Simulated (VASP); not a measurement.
# KP2Ru2 (I4/mmm) in VASP: single point with PBEsol

Aim: the single point of KP2Ru2 with PBEsol.

Program: VASP 6.6.1. These are calculated values, not measurements. Logs are shortened: lines on timing, memory, paths and dates and some standing lists are left out, and cuts for length are marked.

## (1) The cell of the first run

Symmetry: I4/mmm, No. 139, tetragonal system. The conventional cell has a = 4.003 Å, b = 4.003 Å, c = 12.180 Å, α = 90.00°, β = 90.00°, γ = 90.00°. K (site symmetry 4/mmm) has 10 P at 3.42 to 4.16 Å and 8 Ru at 3.64 Å and 4 K at 4.00 Å within 4.5 Å. P (site symmetry 4mm) has 4 Ru at 2.29 Å within 3.0 Å. Ru (site symmetry -4m2) has 4 P at 2.29 Å and 4 Ru at 2.83 Å within 3.0 Å.

## (2) Single point, PBEsol

INCAR reads:

```
ALGO = Normal
EDIFF = 1E-6
ENCUT = 520
GGA = PS
ISIF = 2
ISMEAR = 0
LASPH = True
LCHARG = False
LREAL = False
LUSENCCL = False
LWAVE = False
NBANDS = 32
NELM = 100
PREC = Accurate
SIGMA = 0.1
```

KPOINTS reads:

```
k-points
0
Gamma
  12 12 12
```

POSCAR reads:

```
KP2Ru2
1.0
   -2.0014817264      2.0014817264      6.0900933996
    2.0014817264     -2.0014817264      6.0900933996
    2.0014817264      2.0014817264     -6.0900933996
K P Ru
1 2 2
Direct
    0.0000000000      0.0000000000      0.0000000000
    0.3419444727      0.3419444727      0.0000000000
    0.6580555273      0.6580555273      0.0000000000
    0.7500000000      0.2500000000      0.5000000000
    0.2500000000      0.7500000000      0.5000000000
```

Potentials or basis: VASP PAW PBE potentials, release 64 (K_sv, P, Ru_pv).

On the command line:

```
$ cat potpaw_PBE.64/K_sv/POTCAR potpaw_PBE.64/P/POTCAR potpaw_PBE.64/Ru_pv/POTCAR > POTCAR
$ mpirun -np 1 vasp_std > vasp.out
```

OUTCAR:

```text
EDIFF = 1E-6
   ENCUT = 520
   GGA = PS
   ISIF = 2
   ISMEAR = 0
   LASPH = True
   LREAL = False
   NELM = 100
   PREC = Accurate

 ion  position               nearest neighbor table
   1  0.000  0.000  0.000-
   2  0.342  0.342  0.000-   5 2.29   4 2.29   4 2.29   5 2.29
   3  0.658  0.658  0.000-   5 2.29   4 2.29   4 2.29   5 2.29
   4  0.750  0.250  0.500-   2 2.29   3 2.29   2 2.29   3 2.29   5 2.83   5 2.83   5 2.83   5 2.83

   5  0.250  0.750  0.500-   2 2.29   3 2.29   2 2.29   3 2.29   4 2.83   4 2.83   4 2.83   4 2.83

  LATTYP: Found a body centered tetragonal cell.
 ALAT       =     4.0029634528
 C/A-ratio  =     3.0427924069

  Lattice vectors:

 A1 = (  -2.0014817264,   2.0014817264,   6.0900933996)
 A2 = (   2.0014817264,  -2.0014817264,   6.0900933996)
 A3 = (   2.0014817264,   2.0014817264,  -6.0900933996)

Analysis of symmetry for initial positions (statically):
=====================================================================
 Subroutine PRICEL returns:
 Original cell was already a primitive cell.

 Routine SETGRP: Setting up the symmetry group for a
 body centered tetragonal supercell.

 Subroutine GETGRP returns: Found 16 space group operations
 (whereof 16 operations were pure point group operations)
 out of a pool of 16 trial point group operations.

The static configuration has the point symmetry D_4h.

Analysis of symmetry for dynamics (positions and initial velocities):
=====================================================================
 Subroutine PRICEL returns:
 Original cell was already a primitive cell.

 Routine SETGRP: Setting up the symmetry group for a
 body centered tetragonal supercell.

 Subroutine GETGRP returns: Found 16 space group operations
 (whereof 16 operations were pure point group operations)
 out of a pool of 16 trial point group operations.

The dynamic configuration has the point symmetry D_4h.

 Subroutine INISYM returns: Found 16 space group operations
 (whereof 16 operations are pure point group operations),
 and found     1 'primitive' translations

----------------------------------------------------------------------------------------

                                     Primitive cell

  volume of cell :      97.5859

  direct lattice vectors                    reciprocal lattice vectors
    -2.001481726  2.001481726  6.090093400     0.000000000  0.249814921  0.082100547
     2.001481726 -2.001481726  6.090093400     0.249814921  0.000000000  0.082100547
     2.001481726  2.001481726 -6.090093400     0.249814921  0.249814921  0.000000000

  length of vectors
     6.715734943  6.715734943  6.715734943     0.262960063  0.262960063  0.353291650

  position of ions in fractional coordinates (direct lattice)
     0.000000000  0.000000000  0.000000000
     0.341944473  0.341944473  0.000000000
     0.658055527  0.658055527  0.000000000
     0.750000000  0.250000000  0.500000000
     0.250000000  0.750000000  0.500000000

  ion indices of the primitive-cell ions
   primitive index   ion index
                 1           1
                 2           2
                 3           3
                 4           4
                 5           5

----------------------------------------------------------------------------------------

 KPOINTS: k-points

Automatic generation of k-mesh.
 Grid dimensions read from file:
 generate k-points for:   12   12   12

 Generating k-lattice:

  Cartesian coordinates                     Fractional coordinates (reciprocal lattice)
     0.000000000  0.020817910  0.006841712     0.083333333  0.000000000  0.000000000
     0.020817910  0.000000000  0.006841712     0.000000000  0.083333333  0.000000000
     0.020817910  0.020817910  0.000000000     0.000000000  0.000000000  0.083333333

  Length of vectors
     0.021913339  0.021913339  0.029440971

  Shift w.r.t. Gamma in fractional coordinates (k-lattice)
     0.000000000  0.000000000  0.000000000

 Subroutine IBZKPT returns following result:
 ===========================================

 Found    163 irreducible k-points:

 Following reciprocal coordinates:
            Coordinates               Weight
  0.000000  0.000000  0.000000      1.000000
  0.083333  0.000000  0.000000      8.000000
  0.166667  0.000000  0.000000      8.000000
  0.250000  0.000000  0.000000      8.000000
  0.333333  0.000000  0.000000      8.000000
  0.416667  0.000000  0.000000      8.000000
[... 16 lines left out ...]
  0.500000  0.166667  0.000000     16.000000
 -0.416667  0.166667  0.000000     16.000000
 [... further k-points ...]
   k-points           NKPTS =    163   k-points in BZ     NKDIM =    163   number of bands    NBANDS=     32
   number of dos      NEDOS =    301   number of ions     NIONS =      5
   total plane-waves  NPLWV = 125000
   dimension x,y,z NGX =    50 NGY =   50 NGZ =   50
   dimension x,y,z NGXF=   100 NGYF=  100 NGZF=  100
   ions per type =               1   2   2
   NGX,Y,Z   is equivalent  to a cutoff of  12.38, 12.38, 12.38 a.u.
   NGXF,Y,Z  is equivalent  to a cutoff of  24.75, 24.75, 24.75 a.u.
 SYSTEM =  unknown system
   PREC   = accura    normal or accurate (medium, high low for compatibility)
   ISTART =      0    job   : 0-new  1-cont  2-samecut
   ICHARG =      2    charge: 1-file 2-atom 10-const
   ISPIN  =      1    spin polarized calculation?
   LNONCOLLINEAR =      F non collinear calculations
   LSORBIT =      F    spin-orbit coupling
   LASPH  =      T    aspherical Exc in radial PAW
   ENCUT  =  520.0 eV  38.22 Ry    6.18 a.u.  12.49 12.49 12.49*2*pi/ulx,y,z
   NELM   =    100;   NELMIN=  2; NELMDL= -5     # of ELM steps
   EDIFF  = 0.1E-05   stopping-criterion for ELM
   LREAL  =      F    real-space projection
   EDIFFG = 0.1E-04   stopping-criterion for IOM
   NSW    =      0    number of steps for IOM
   IBRION =     -1    ionic relax: 0-MD 1-quasi-New 2-CG
   NFREE  =      0    steps in history (QN), initial steepest desc. (CG)
   ISIF   =      2    stress and relaxation
   ISYM   =      2    0-nonsym 1-usesym 2-fastsym
   POTIM  = 0.5000    time-step for ionic-motion
   TEBEG  =    0.0;   TEEND  =   0.0 temperature during run
   PSTRESS=    0.0 pullay stress
   NELECT =      47.0000    total number of electrons
   NUPDOWN=      -1.0000    fix difference up-down
   EMIN   =  10.00;   EMAX   =-10.00  energy-range for DOS
   EFERMI =   0.00;   METHOD = LEGACY
   ISMEAR =     0;   SIGMA  =   0.10  broadening in eV -4-tet -1-fermi 0-gaus
   EFERMI_NEDOS =   21; number of points for ismear=-14 and -15
   IALGO  =     38    algorithm
   IMIX   =      4    mixing-type and parameters
     AMIX     =   0.40;   BMIX     =  1.00
     AMIX_MAG =   1.60;   BMIX_MAG =  1.00
  volume/ion in A,a.u.               =      19.52       131.71
  Fermi-wavevector in a.u.,A,eV,Ry     =   1.283251  2.424993 22.405175  1.646734
  Thomas-Fermi vector in A             =   2.415515
   LORBIT       =      0    0 simple, 1 ext, 2 COOP (PROOUT), +10 PAW based schemes
   GGA     = PS    functional components
   LHFCALC =     F    Hartree Fock is set to
   AEXX    =    0.0000 exact exchange contribution
   IVDW    =     0    specifies the selected vdW correction
   LEPSILON=     F    determine dielectric tensor
   LRPA    =     F    only Hartree local field effects (RPA)
 non-spin polarized calculation
 Gauss-broadening in eV      SIGMA  =   0.10
  energy-cutoff  :      520.00
  volume of cell :       97.59
 maximum number of plane-waves:      2671
 NGX is ok and might be reduce to    50
   NGX = 25   NGY = 25   NGZ = 25

 number of electron      47.0000001 magnetization

 Free energy of the ion-electron system (eV)
  ---------------------------------------------------
  ext. energy  EPLUGINS =         0.00000000
  ---------------------------------------------------
  free energy    TOTEN  =       -36.10741929 eV

  energy without entropy =      -36.09701991  energy(sigma->0) =      -36.10221960

 E-fermi :   5.9046     XC(G=0): -10.4934

 val. band max:        5.9026245672   @ k =   0.2500   0.2500   0.0000
 cond. band min:       5.9055839245   @ k =   0.0833   0.0833   0.0000
 fundamental gap:      0.0029593573
 Fermi energy:         5.9045872959

 k-point     1 :       0.0000    0.0000    0.0000
  band No.  band energies     occupation
      1     -36.6878      2.00000
      2     -36.6878      2.00000
      3     -36.3634      2.00000
      4     -36.3634      2.00000
      5     -36.2835      2.00000
      6     -36.2003      2.00000
[... 24 lines left out ...]
     31      12.5021      0.00000
     32      12.5593      0.00000

 k-point     2 :       0.0833    0.0000    0.0000
  band No.  band energies     occupation
      1     -36.6831      2.00000
      2     -36.6824      2.00000
      3     -36.3698      2.00000
      4     -36.3690      2.00000
      5     -36.2820      2.00000
      6     -36.2016      2.00000
[... 24 lines left out ...]
     31      12.4142      0.00000
     32      12.6223      0.00000

 k-point     3 :       0.1667    0.0000    0.0000
  band No.  band energies     occupation
      1     -36.6690      2.00000
      2     -36.6664      2.00000
      3     -36.3882      2.00000
      4     -36.3855      2.00000
      5     -36.2777      2.00000
      6     -36.2056      2.00000
[... 24 lines left out ...]
     31      12.1734      0.00000
     32      12.5468      0.00000

 k-point     4 :       0.2500    0.0000    0.0000
  band No.  band energies     occupation
      1     -36.6462      2.00000
      2     -36.6410      2.00000
      3     -36.4171      2.00000
      4     -36.4116      2.00000
      5     -36.2708      2.00000
      6     -36.2119      2.00000
[... 24 lines left out ...]
     31      11.9005      0.00000
     32      12.3501      0.00000

 k-point     5 :       0.3333    0.0000    0.0000
  band No.  band energies     occupation
      1     -36.6156      2.00000
      2     -36.6078      2.00000
      3     -36.4537      2.00000
      4     -36.4456      2.00000
      5     -36.2619      2.00000
      6     -36.2202      2.00000
[... 584 lines left out ...]
     31      12.2672      0.00000
     32      12.6531      0.00000

 k-point    22 :       0.4167    0.1667    0.0000
  band No.  band energies     occupation
      1     -36.6684      2.00000
      2     -36.5967      2.00000
      3     -36.4693      2.00000
      4     -36.3958      2.00000
      5     -36.2499      2.00000
      6     -36.2313      2.00000
[... 24 lines left out ...]
     31      12.3842      0.00000
     32      12.5646      0.00000

 k-point    23 :       0.5000    0.1667    0.0000
  band No.  band energies     occupation
      1     -36.6365      2.00000
      2     -36.6365      2.00000
      3     -36.4294      2.00000
      4     -36.4294      2.00000
      5     -36.2405      2.00000
      6     -36.2405      2.00000
[... 24 lines left out ...]
     31      12.2854      0.00000
     32      12.4993      0.00000

 k-point    24 :      -0.4167    0.1667    0.0000
  band No.  band energies     occupation
      1     -36.6684      2.00000
      2     -36.5967      2.00000
      3     -36.4693      2.00000
      4     -36.3958      2.00000
      5     -36.2499      2.00000
      6     -36.2313      2.00000
[... 24 lines left out ...]
     31      12.2748      0.00000
     32      12.6696      0.00000

 [... further k-points ...]

------------------------ aborting loop because EDIFF is reached ----------------------------------------

  FORCE on cell =-STRESS in cart. coord.  units (eV):
  Direction    XX          YY          ZZ          XY          YZ          ZX
  --------------------------------------------------------------------------------------
  -------------------------------------------------------------------------------------
  Total       -0.0515528     -0.0515528     -0.0193355      0.0000000     -0.0000000      0.0000000
  in kB       -0.8464000     -0.8464000     -0.3174528      0.0000000     -0.0000000      0.0000000
  external PRESSURE =      -0.6700842 kB  Pullay stress =       0.0000000 kB

 VOLUME and BASIS-vectors are now :
 -----------------------------------------------------------------------------
  energy-cutoff  :      520.00
  volume of cell :       97.59
      direct lattice vectors                 reciprocal lattice vectors
    -2.001481726  2.001481726  6.090093400     0.000000000  0.249814921  0.082100547
     2.001481726 -2.001481726  6.090093400     0.249814921  0.000000000  0.082100547
     2.001481726  2.001481726 -6.090093400     0.249814921  0.249814921  0.000000000

 POSITION                                       TOTAL-FORCE (eV/Angst)
 -----------------------------------------------------------------------------------
      0.00000      0.00000      0.00000        -0.000000      0.000000      0.000000
      0.00000      0.00000      4.16495        -0.000000      0.000000     -0.007914
      0.00000      0.00000      8.01524        -0.000000      0.000000      0.007914
     -0.00000      2.00148      3.04505        -0.000000     -0.000000      0.000000
      2.00148     -0.00000      3.04505         0.000000     -0.000000      0.000000
 -----------------------------------------------------------------------------------
    total drift:                               -0.000000     -0.000000      0.000000

  FREE ENERGIE OF THE ION-ELECTRON SYSTEM (eV)
  ---------------------------------------------------
  free  energy   TOTEN  =       -36.1074192947 eV

  energy  without entropy=      -36.0970199051  energy(sigma->0) =      -36.10221960
```

Wall time 8.4 min (1 × NVIDIA H100 80GB with 1 thread of AMD EPYC 7R13 (Zen 3), shared host); peak memory 1.7 GiB.

What came out:

| Property | Result |
| --- | --- |
| Free energy | -36.1074 eV |
| Pressure | -0.1 GPa |
| Largest force | 0.008 eV/Å |
| Band gap on the k mesh | zero (an odd number of electrons rules out a gap without spin polarisation) |

Forces in eV/Å, atoms in the order of the input:
```
K    0.000  0.000  0.000
P    0.000  0.000 -0.008
P    0.000  0.000  0.008
Ru   0.000  0.000  0.000
Ru   0.000  0.000  0.000
```

Levels at points of the mesh, in eV from the Fermi level:
| k point | band 20 | band 21 | band 22 | band 23 | band 24 | band 25 | band 26 | band 27 | band 28 | band 29 |
| --- | --- | --- | --- | --- | --- | --- | --- | --- | --- | --- |
| (0.00, 0.00, 0.00) | -0.85 | -0.19 | -0.01 | 0.61 | 0.61 | 1.62 | 3.13 | 3.73 | 4.08 | 4.08 |
| (0.50, 0.00, 0.00) | -2.21 | -2.03 | -1.99 | -0.79 | -0.44 | 2.54 | 2.85 | 2.89 | 3.44 | 5.42 |
| (0.50, 0.50, 0.00) | -2.31 | -2.21 | -0.85 | -0.61 | -0.61 | -0.16 | -0.12 | 1.91 | 1.95 | 5.93 |
| (0.50, 0.50, 0.50) | -0.98 | -0.18 | 0.70 | 0.70 | 1.14 | 1.54 | 1.62 | 4.35 | 4.35 | 4.52 |

Caveat: the PAW data sets were made with another functional, which shifts forces and pressure a little.
